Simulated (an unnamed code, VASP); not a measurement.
# Bi2Se3 (Paraguanajuatite) in two plane-wave programs, part 2 of 2

Wanted: the spread between two codes on one cell, functional and k mesh. Of the first pair: The structure shown is the start of the unnamed-code relaxation below; VASP solves that cell, so the two are compared at the walk's first step.

VASP 6.6.1 and the unnamed code.

So far: Starting point; the unnamed code: relaxation, PBEsol; VASP: single point, PBEsol, start cell, pair 1.

**3. VASP: single point, PBEsol, start cell, pair 1 (continued)**

Level of this step: PBEsol; plane waves and PAW (Bi_d, Se) (VASP).

Numbers of over 12 decimals in the logs are rounded to 6 here.

OUTCAR, selected parts (step 3):

```text
ion  position               nearest neighbor table
   1  0.400  0.400  0.400-   5 2.87   5 2.87   5 2.87   3 3.07   3 3.07   3 3.07
   2  0.600  0.600  0.600-   4 2.87   4 2.87   4 2.87   3 3.07   3 3.07   3 3.07
   3  0.000  0.000  0.000-   1 3.07   1 3.07   1 3.07   2 3.07   2 3.07   2 3.07
   4  0.212  0.212  0.212-   2 2.87   2 2.87   2 2.87
   5  0.788  0.788  0.788-   1 2.87   1 2.87   1 2.87

  LATTYP: Found a trigonal (rhomboedric) cell.
 ALAT       =     9.8808251837
 COS(alpha) =     0.9117651586

 Subroutine GETGRP returns: Found 12 space group operations
 (whereof 12 operations were pure point group operations)

The static configuration has the point symmetry D_3d.

 Found    189 irreducible k-points:

   k-points           NKPTS =    189   k-points in BZ     NKDIM =    189   number of bands    NBANDS=     30

   dimension x,y,z NGX =    64 NGY =   64 NGZ =   64
   dimension x,y,z NGXF=   128 NGYF=  128 NGZF=  128

   ENCUT  =  400.0 eV  29.40 Ry    5.42 a.u.  16.11 16.11 16.11*2*pi/ulx,y,z

   NELECT =      48.0000    total number of electrons

 k-points in reciprocal lattice and weights: Automatic mesh
   0.00000000  0.00000000  0.00000000       0.001
   0.08333333 -0.00000000 -0.00000000       0.003
   0.16666667 -0.00000000  0.00000000       0.003
   0.25000000  0.00000000 -0.00000000       0.003
   0.33333333  0.00000000 -0.00000000       0.003
   0.41666667  0.00000000  0.00000000       0.003
   0.50000000  0.00000000 -0.00000000       0.002
   0.08333333  0.08333333 -0.00000000       0.003
   0.16666667  0.08333333 -0.00000000       0.007
[...]
-0.41666667  0.50000000  0.41666667       0.003
   0.50000000  0.50000000  0.50000000       0.001

 average (electrostatic) potential at core
       1-106.2007       2-106.2006       3 -53.0970       4 -53.1928       5 -53.1928

 E-fermi :   4.8048

 k-point     1 :       0.0000    0.0000    0.0000
  band No.  band energies     occupation
    ...
     20       2.9407      2.00000
     21       2.9407      2.00000
     22       3.5523      2.00000
     23       3.5523      2.00000
     24       4.7383      2.00000
     25       4.8713      0.00000
     26       6.0859      0.00000
     27       6.0859      0.00000
     28       6.8242      0.00000
     29       7.4227      0.00000
    ...

 k-point     2 :       0.0833   -0.0000   -0.0000
  band No.  band energies     occupation
    ...
     20       3.1086      2.00000
     21       3.2428      2.00000
     22       3.4201      2.00000
     23       3.5013      2.00000
     24       4.3149      2.00000
     25       5.4536      0.00000
     26       6.3101      0.00000
     27       6.3233      0.00000
     28       7.0648      0.00000
     29       7.2708      0.00000
    ...

 k-point     3 :       0.1667   -0.0000    0.0000
  band No.  band energies     occupation
    ...
     20       2.8444      2.00000
     21       3.4372      2.00000
     22       3.4386      2.00000
     23       3.6393      2.00000
     24       4.0570      2.00000
     25       6.0580      0.00000
     26       6.4535      0.00000
     27       6.7587      0.00000
     28       6.8915      0.00000
     29       7.4592      0.00000
    ...

  Total       -0.8226082     -0.8226083     -0.8142697      0.0000000      0.0000000      0.0000000
  in kB       -9.2148371     -9.2148381     -9.1214285      0.0000000      0.0000000      0.0000000
  external PRESSURE =      -9.1837012 kB  Pullay stress =       0.0000000 kB

  energy-cutoff  :      400.00
  volume of cell :      143.03
      direct lattice vectors                 reciprocal lattice vectors
     2.075383000  1.198223000  9.585810000     0.240919387  0.139094865  0.034773622
    -2.075383000  1.198223000  9.585810000    -0.240919387  0.139094865  0.034773622
     0.000000000 -2.396446000  9.585810000     0.000000000 -0.278189730  0.034773622

 POSITION                                       TOTAL-FORCE (eV/Angst)
 -----------------------------------------------------------------------------------
      0.00000      0.00000     11.50991         0.000000     -0.000000      0.029648
      0.00000      0.00000     17.24751         0.000000      0.000000     -0.029648
      0.00000      0.00000      0.00000         0.000000     -0.000000      0.000000
      0.00000      0.00000      6.08648         0.000000     -0.000000      0.096866
      0.00000      0.00000     22.67095         0.000000      0.000000     -0.096866
 -----------------------------------------------------------------------------------
    total drift:                                0.000000      0.000000      0.001753

  FREE ENERGIE OF THE ION-ELECTRON SYSTEM (eV)
  ---------------------------------------------------
  free  energy   TOTEN  =       -22.0441972545 eV

  energy  without entropy=      -22.0441972545  energy(sigma->0) =      -22.04419725

 total charge
# of ion       s       p       d       tot
------------------------------------------
    1        1.610   1.065   9.960  12.635
    2        1.610   1.065   9.960  12.635
    3        1.474   2.305   0.021   3.800
    4        1.493   2.244   0.022   3.759
    5        1.493   2.244   0.022   3.759
--------------------------------------------------
tot          7.680   8.922  19.986  36.589

[... 3 further parts left out ...]
```

The run ends at a pressure of -0.92 GPa, with forces up to 0.097 eV/Å.

**4. Differences**

Known differences besides the potentials themselves: fixed occupations in the unnamed code, narrow Gaussian smearing in VASP; the data sets hold 78 valence electrons in the unnamed code (on its default PAW (the set named soft_2) files) and 48 in VASP; the cutoff is 420 eV in the unnamed code and 400 eV in VASP; the unnamed code makes its cores anew for this functional, VASP keeps those of its PBE data sets. Total energies have different zeros and are not compared.

Forces (eV/Å; atoms numbered as in POSCAR):

```csv
atom,"unnamed code x, y, z","VASP x, y, z"
Bi1,"0.000, 0.000, 0.039","0.000, 0.000, 0.030"
Bi2,"0.000, 0.000, -0.039","0.000, 0.000, -0.030"
Se3,"0.000, 0.000, 0.000","0.000, 0.000, 0.000"
Se4,"0.000, 0.000, 0.112","0.000, 0.000, 0.097"
Se5,"0.000, 0.000, -0.112","0.000, 0.000, -0.097"
```

The forces differ by 6.6 meV/Å r.m.s., which is 17.8 % of the r.m.s. force of 0.037 eV/Å (both taken over all components).

**5. The unnamed code: relaxation, PBEsol**

This run makes the geometry at which the two programs are then compared.

The structure compared here is the end of the unnamed-code relaxation.

This is the run of step 2 again, met here at its other cell.

**6. VASP: single point, PBEsol, cell relaxed in part, pair 2**

The same cell, functional and mesh now go to VASP, with its own data sets.

INCAR

```
SYSTEM = Bi2Se3
PREC = Accurate
ENCUT = 500
EDIFF = 1E-06
NELM = 120
ISMEAR = 0
SIGMA = 0.01
LREAL = .FALSE.
ALGO = Normal
GGA = PS
NBANDS = 30
LORBIT = 11
LWAVE = .FALSE.
LCHARG = .FALSE.
ISIF = 2
LASPH = .TRUE.
GGA_COMPAT = .FALSE.
EFERMI = MIDGAP
KPAR = 2
```

POSCAR

```
Bi2Se3
1.0
    2.0690963426      1.1945933304      9.6441490219
   -2.0690963426      1.1945933304      9.6441490219
    0.0000000000     -2.3891866607      9.6441490219
Bi Se
2 3
Direct
    0.3996282773      0.3996282773      0.3996282773
    0.6003717227      0.6003717227      0.6003717227
    0.0000000000      0.0000000000      0.0000000000
    0.2129508621      0.2129508621      0.2129508621
    0.7870491379      0.7870491379      0.7870491379
```

KPOINTS

```
Automatic mesh
0
Gamma
12 12 12
0 0 0
```

Potentials, in the order of the species: Bi_d and Se (PBE family, release 64).

Launch:

```sh
$ mpirun -np 2 vasp_std
```

The program printed:

```text
[banner, memory and clock lines left out]
running    2 mpi-ranks, on    1 nodes
[...]
[... a notice as in an earlier step ...]

 LDA part: xc-table for (Slater+PW92), standard interpolation
 POSCAR, INCAR and KPOINTS ok, starting setup
[...]
entering main loop
       N       E                     dE             d eps       ncg     rms          rms(c)
DAV:   1     0.460262815259E+03    0.46026E+03   -0.22560E+04 11346   0.161E+03
DAV:   2     0.325721260260E+02   -0.42769E+03   -0.41297E+03 11802   0.417E+02
DAV:   3    -0.204139210190E+02   -0.52986E+02   -0.50321E+02 15046   0.154E+02
DAV:   4    -0.227030016379E+02   -0.22891E+01   -0.22633E+01 13052   0.326E+01
[...]
DAV:  11    -0.220485524864E+02   -0.22747E-04   -0.15136E-04 13884   0.746E-02    0.303E-02
DAV:  12    -0.220485646668E+02   -0.12180E-04   -0.31249E-05 11562   0.293E-02    0.789E-03
DAV:  13    -0.220485650139E+02   -0.34708E-06   -0.49326E-06 12752   0.211E-02
   1 F= -.22048565E+02 E0= -.22048565E+02  d E =-.670930E-42
```

Parts of OUTCAR (step 6):

```text
  Total       -0.2970195     -0.2970195     -0.2892438      0.0000000     -0.0000000      0.0000000
  in kB       -3.3272050     -3.3272050     -3.2401017      0.0000000     -0.0000000      0.0000000
  external PRESSURE =      -3.2981706 kB  Pullay stress =       0.0000000 kB

 POSITION                                       TOTAL-FORCE (eV/Angst)
 -----------------------------------------------------------------------------------
      0.00000      0.00000     11.56222         0.000000     -0.000000     -0.010183
      0.00000      0.00000     17.37022         0.000000      0.000000      0.010183
      0.00000      0.00000      0.00000        -0.000000     -0.000000     -0.000000
      0.00000      0.00000      6.16119         0.000000     -0.000000     -0.015782
      0.00000      0.00000     22.77126         0.000000      0.000000      0.015782
 -----------------------------------------------------------------------------------
    total drift:                               -0.000000     -0.000000      0.000000

  FREE ENERGIE OF THE ION-ELECTRON SYSTEM (eV)
  ---------------------------------------------------
  free  energy   TOTEN  =       -22.0485650139 eV

  energy  without entropy=      -22.0485650139  energy(sigma->0) =      -22.04856501

[... 1 part as in an earlier step ...]

[... 2 further parts left out ...]
[key lines of the parts left out:]
E-fermi :   4.7895
```

The run ends at a pressure of -0.33 GPa, with forces up to 0.016 eV/Å.

**7. Differences**

What differs besides the data sets and the points named for the pairs above, as far as they apply: the data sets hold 78 valence electrons in the unnamed code (on its default PAW (the set named soft_2) files) and 48 in VASP; the cutoff is 420 eV in the unnamed code and 500 eV in VASP; the unnamed code's pressure holds a Pulay correction, VASP's none. Total energies have different zeros and are not compared.

Compared:

```csv
quantity,unnamed code,VASP,difference
pressure (GPa),-0.38,-0.33,-0.05
gap on the k mesh (eV),0.187,0.184,+0.002
```

The largest component of a force difference here is 16 meV/Å. A gap on the mesh is an upper bound, since the band edges may lie between its points; neither run holds spin-orbit coupling, which can move the band edges of a compound of Bi.

**8. Outcome**

```
r.m.s. force difference (single point, PBEsol, start cell, pair 1)                   : 6.6 meV/Å
difference in gap on the k mesh (single point, PBEsol, cell relaxed in part, pair 2) : 0.0021 eV
r.m.s. force difference (single point, PBEsol, cell relaxed in part, pair 2)         : 7.0 meV/Å
```

What this shows: The r.m.s. force difference is 7.0 meV/Å (single point, PBEsol, cell relaxed in part, pair 2), within the 12 meV/Å picked in this series as the mark of a large difference. The data sets hold unlike numbers of valence electrons (78 in the unnamed code and 48 in VASP), so part of the differences may come from the potentials. How closely two codes agree says nothing of how well the functional describes the real material.

[Lines on the potential files, build, host, timing and source positions are cut from VASP's logs without a mark.]

[Logs are printed without paths, hosts, clocks, repeated set-up lines and the standing remarks that a program may print on its own settings, such as how far it seeks lower states.]

[Hosts, paths, dates, database ids (printed as entryN), source tags and the programs' standing remarks are cut or masked in the printed files.]

[VASP runs that did not converge can be left out without a line of their own.]
